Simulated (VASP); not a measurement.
# Lu3TlC (P1) in VASP: single point with r2SCAN

Aim: the single point of Lu3TlC with r2SCAN.

Everything below comes from runs of VASP 6.6.1. Logs are shortened: lines on timing, memory, paths and dates and some standing lists are left out, and cuts for length are marked.

## (1) The cell of the first run

The typed cell holds 5 atoms: a = 4.746 Å, b = 4.746 Å, c = 4.746 Å, α = 90.00°, β = 90.00°, γ = 90.00°.

## (2) Single point, r2SCAN

POSCAR

```
Lu3TlC
1.0
    4.7460700000      0.0000000000      0.0000000000
    0.0000000000      4.7460700000      0.0000000000
    0.0000000000      0.0000000000      4.7460700000
Lu Tl C
3 1 1
Direct
    0.4790700000      0.0172000000      0.4983400000
    0.0037000000      0.5431500000      0.5105500000
    0.5136200000      0.5024800000      0.0092500000
    0.0164100000      0.0444100000      0.9880900000
    0.5153700000      0.4921700000      0.4949800000
```

INCAR.step1

```
ALGO = Normal
EDIFF = 1E-4
ENCUT = 520
GGA = PE
ISMEAR = 1
LASPH = T
LCHARG = F
LREAL = F
LWAVE = T
NBANDS = 54
NELM = 60
PREC = Accurate
SIGMA = 0.1
```

INCAR.step2

```
ALGO = Normal
EDIFF = 1E-7
ENCUT = 520
ISIF = 2
ISMEAR = 1
ISTART = 1
LASPH = T
LCHARG = F
LMIXTAU = T
LREAL = F
LWAVE = F
METAGGA = R2SCAN
NBANDS = 54
NELM = 60
PREC = Accurate
SIGMA = 0.1
```

KPOINTS

```
Automatic mesh
0
Gamma
  4 4 4
  0.5 0.5 0.5
```

Potentials or basis: VASP PAW PBE potentials, release 64 (Lu, Tl_d, C).

Run with:

```
cat potpaw_PBE.64/Lu/POTCAR potpaw_PBE.64/Tl_d/POTCAR potpaw_PBE.64/C/POTCAR > POTCAR
cp INCAR.step1 INCAR
mpirun -np 1 vasp_std > vasp.out
cp INCAR.step2 INCAR
mpirun -np 1 vasp_std > vasp.out
```

OUTCAR:

```text
EDIFF = 1E-7
   ENCUT = 520
   ISIF = 2
   ISMEAR = 1
   ISTART = 1
   LASPH = T
   LREAL = F
   METAGGA = R2SCAN
   NELM = 60
   PREC = Accurate

 ion  position               nearest neighbor table
   1  0.479  0.017  0.498-   5 2.26   5 2.50   2 3.19   4 3.20   4 3.27   3 3.27   3 3.35   2 3.36
                             2 3.37   3 3.37   3 3.45   4 3.45   4 3.52   2 3.53
   2  0.004  0.543  0.511-   5 2.33   5 2.44   1 3.19   4 3.28   4 3.29   3 3.32   3 3.33   1 3.36
                             1 3.37   3 3.39   3 3.40   4 3.43   4 3.44   1 3.53
   3  0.514  0.502  0.009-   5 2.31   5 2.44   4 3.21   4 3.23   1 3.27   2 3.32   2 3.33   1 3.35
                             1 3.37   2 3.39   2 3.40   1 3.45   4 3.49   4 3.51
   4  0.016  0.044  0.988-   1 3.20   3 3.21   3 3.23   1 3.27   2 3.28   2 3.29   2 3.43   2 3.44
                             1 3.45   3 3.49   3 3.51   1 3.52
   5  0.515  0.492  0.495-   1 2.26   3 2.31   2 2.33   3 2.44   2 2.44   1 2.50

  LATTYP: Found a simple cubic cell.
 ALAT       =     4.7460700000

  Lattice vectors:

 A1 = (   4.7460700000,   0.0000000000,   0.0000000000)
 A2 = (   0.0000000000,   4.7460700000,   0.0000000000)
 A3 = (   0.0000000000,   0.0000000000,   4.7460700000)

Analysis of symmetry for initial positions (statically):
=====================================================================
 Subroutine PRICEL returns:
 Original cell was already a primitive cell.

 Routine SETGRP: Setting up the symmetry group for a
 simple cubic supercell.

 Subroutine GETGRP returns: Found  1 space group operations
 (whereof  1 operations were pure point group operations)
 out of a pool of 48 trial point group operations.

The static configuration has the point symmetry C_1 .

Analysis of symmetry for dynamics (positions and initial velocities):
=====================================================================
 Subroutine PRICEL returns:
 Original cell was already a primitive cell.

 Routine SETGRP: Setting up the symmetry group for a
 simple cubic supercell.

 Subroutine GETGRP returns: Found  1 space group operations
 (whereof  1 operations were pure point group operations)
 out of a pool of 48 trial point group operations.

The dynamic configuration has the point symmetry C_1 .

 Subroutine INISYM returns: Found  1 space group operations
 (whereof  1 operations are pure point group operations),
 and found     1 'primitive' translations

----------------------------------------------------------------------------------------

                                     Primitive cell
[... 100 lines left out ...]
   NSW    =      0    number of steps for IOM
   IBRION =     -1    ionic relax: 0-MD 1-quasi-New 2-CG
   NFREE  =      0    steps in history (QN), initial steepest desc. (CG)
   ISIF   =      2    stress and relaxation
   ISYM   =      2    0-nonsym 1-usesym 2-fastsym
   POTIM  = 0.5000    time-step for ionic-motion
   TEBEG  =    0.0;   TEEND  =   0.0 temperature during run
   PSTRESS=    0.0 pullay stress
   NELECT =      92.0000    total number of electrons
   NUPDOWN=      -1.0000    fix difference up-down
   EMIN   =  10.00;   EMAX   =-10.00  energy-range for DOS
   EFERMI =   0.00;   METHOD = LEGACY
   ISMEAR =     1;   SIGMA  =   0.10  broadening in eV -4-tet -1-fermi 0-gaus
   EFERMI_NEDOS =   21; number of points for ismear=-14 and -15
   IALGO  =     38    algorithm
   IMIX   =      4    mixing-type and parameters
     AMIX     =   0.40;   BMIX     =  1.00
     AMIX_MAG =   1.60;   BMIX_MAG =  1.00
  volume/ion in A,a.u.               =      21.38       144.29
  Fermi-wavevector in a.u.,A,eV,Ry     =   1.557172  2.942629 32.991205  2.424785
  Thomas-Fermi vector in A             =   2.660861
   LORBIT       =      0    0 simple, 1 ext, 2 COOP (PROOUT), +10 PAW based schemes
   METAGGA = R2SCAN    functional components
   LHFCALC =     F    Hartree Fock is set to
   AEXX    =    0.0000 exact exchange contribution
   IVDW    =     0    specifies the selected vdW correction
   LEPSILON=     F    determine dielectric tensor
   LRPA    =     F    only Hartree local field effects (RPA)
 non-spin polarized calculation
 Methfessel and Paxton  Order N= 1 SIGMA  =   0.10
  energy-cutoff  :      520.00
  volume of cell :      106.91
 maximum number of plane-waves:      2896
   NGX = 17   NGY = 17   NGZ = 17

 number of electron      91.9999997 magnetization

 Free energy of the ion-electron system (eV)
  ---------------------------------------------------
  ext. energy  EPLUGINS =         0.00000000
  ---------------------------------------------------
  free energy    TOTEN  =      -180.32960815 eV

  energy without entropy =     -180.33016598  energy(sigma->0) =     -180.32979409

 E-fermi :   3.8767     XC(G=0): -12.2628

 val. band max:        3.8048292601   @ k =   0.1250   0.1250   0.1250
 cond. band min:       4.4893652684   @ k =   0.1250   0.1250   0.1250
 fundamental gap:      0.6845360083
 Fermi energy:         3.8767052471

 k-point     1 :       0.1250    0.1250    0.1250
  band No.  band energies     occupation
      1     -53.6191      2.00000
      2     -53.5581      2.00000
      3     -53.5360      2.00000
      4     -23.8784      2.00000
      5     -23.8523      2.00000
      6     -23.8244      2.00000
[... 1357 lines left out ...]
     53       8.0799      0.00000
     54       8.6480      0.00000

 [... further k-points ...]

------------------------ aborting loop because EDIFF is reached ----------------------------------------

  FORCE on cell =-STRESS in cart. coord.  units (eV):
  Direction    XX          YY          ZZ          XY          YZ          ZX
  --------------------------------------------------------------------------------------
  -------------------------------------------------------------------------------------
  Total        0.7024192      1.1053204      0.9699900      0.3137849     -0.0935368     -0.1493817
  in kB       10.5269982     16.5651870     14.5370215      4.7026237     -1.4018146     -2.2387497
  external PRESSURE =      13.8764022 kB  Pullay stress =       0.0000000 kB

 VOLUME and BASIS-vectors are now :
 -----------------------------------------------------------------------------
  energy-cutoff  :      520.00
  volume of cell :      106.91
      direct lattice vectors                 reciprocal lattice vectors
     4.746070000  0.000000000  0.000000000     0.210700643  0.000000000  0.000000000
     0.000000000  4.746070000  0.000000000     0.000000000  0.210700643  0.000000000
     0.000000000  0.000000000  4.746070000     0.000000000  0.000000000  0.210700643

 POSITION                                       TOTAL-FORCE (eV/Angst)
 -----------------------------------------------------------------------------------
      2.27370      0.08163      2.36516         0.725014     -0.189808      0.079942
      0.01756      2.57783      2.42311        -0.041376     -0.640932     -0.161373
      2.43768      2.38481      0.04390        -0.041666      0.280130     -0.468374
      0.07788      0.21077      4.68954        -0.261691     -0.564097      0.248348
      2.44598      2.33587      2.34921        -0.380281      1.114708      0.301456
 -----------------------------------------------------------------------------------
    total drift:                                0.033787     -0.017393      0.030473

  FREE ENERGIE OF THE ION-ELECTRON SYSTEM (eV)
  ---------------------------------------------------
  free  energy   TOTEN  =      -180.3296081471 eV

  energy  without entropy=     -180.3301659764  energy(sigma->0) =     -180.32979409
```

OUTCAR.step1:

```text
EDIFF = 1E-4
   ENCUT = 520
   GGA = PE
   ISMEAR = 1
[... 1604 lines left out ...]
      0.01756      2.57783      2.42311        -0.043292     -0.574767     -0.185092
      2.43768      2.38481      0.04390        -0.031164      0.317174     -0.443877
      0.07788      0.21077      4.68954        -0.273770     -0.548185      0.262685
      2.44598      2.33587      2.34921        -0.347009      1.031715      0.300482
 -----------------------------------------------------------------------------------
    total drift:                               -0.000018      0.001560     -0.000660

  FREE ENERGIE OF THE ION-ELECTRON SYSTEM (eV)
  ---------------------------------------------------
  free  energy   TOTEN  =       -27.2258655834 eV

  energy  without entropy=      -27.2264595526  energy(sigma->0) =      -27.22606357
```

OSZICAR.step1:

```text
N       E                     dE             d eps       ncg     rms          rms(c)
DAV:   1     0.930205055310E+03    0.93021E+03   -0.32435E+04  5136   0.548E+03
DAV:   2     0.118283414024E+03   -0.81192E+03   -0.77392E+03  4496   0.996E+02
DAV:   3    -0.134195452756E+02   -0.13170E+03   -0.12849E+03  3774   0.234E+02
DAV:   4    -0.308585812879E+02   -0.17439E+02   -0.17227E+02  5408   0.688E+01
DAV:   5    -0.320648188607E+02   -0.12062E+01   -0.12037E+01  5592   0.155E+01    0.136E+01
DAV:   6    -0.269089239719E+02    0.51559E+01   -0.21156E+01  5682   0.464E+01    0.520E+00
DAV:   7    -0.273279261003E+02   -0.41900E+00   -0.55140E+00  4938   0.107E+01    0.328E+00
DAV:   8    -0.273376664756E+02   -0.97404E-02   -0.20086E+00  5574   0.182E+01    0.186E+00
DAV:   9    -0.272167041700E+02    0.12096E+00   -0.85486E-01  5802   0.919E+00    0.457E-01
DAV:  10    -0.272261580940E+02   -0.94539E-02   -0.99450E-02  4928   0.270E+00    0.328E-01
DAV:  11    -0.272257313656E+02    0.42673E-03   -0.10079E-02  4826   0.306E+00    0.123E-01
DAV:  12    -0.272258042153E+02   -0.72850E-04   -0.29024E-03  4930   0.118E+00    0.288E-02
DAV:  13    -0.272258655834E+02   -0.61368E-04   -0.82576E-04  3710   0.391E-01
   1 F= -.27225866E+02 E0= -.27226064E+02  d E =0.593969E-03
```

It took 10 min on 1 thread of Intel Xeon Platinum 8259CL at 2.50GHz (Skylake/Cascade Lake), shared host; peak memory 0.32 GiB.

What came out:

```
Free energy            : -180.3296 eV
Pressure               : 1.4 GPa
Largest force          : 1.216 eV/Å
Band gap on the k mesh : 0.68 eV
```

Forces in eV/Å, atoms in the order of the input:
```
Lu   0.725 -0.190  0.080
Lu  -0.041 -0.641 -0.161
Lu  -0.042  0.280 -0.468
Tl  -0.262 -0.564  0.248
C   -0.380  1.115  0.301
```

Caveat: the PAW data sets were made with another functional, which shifts forces and pressure a little; spin-orbit coupling is left out, which moves the levels of the heavy elements; a shifted mesh leaves out Γ, where band edges can lie. A k mesh can miss the band edges.
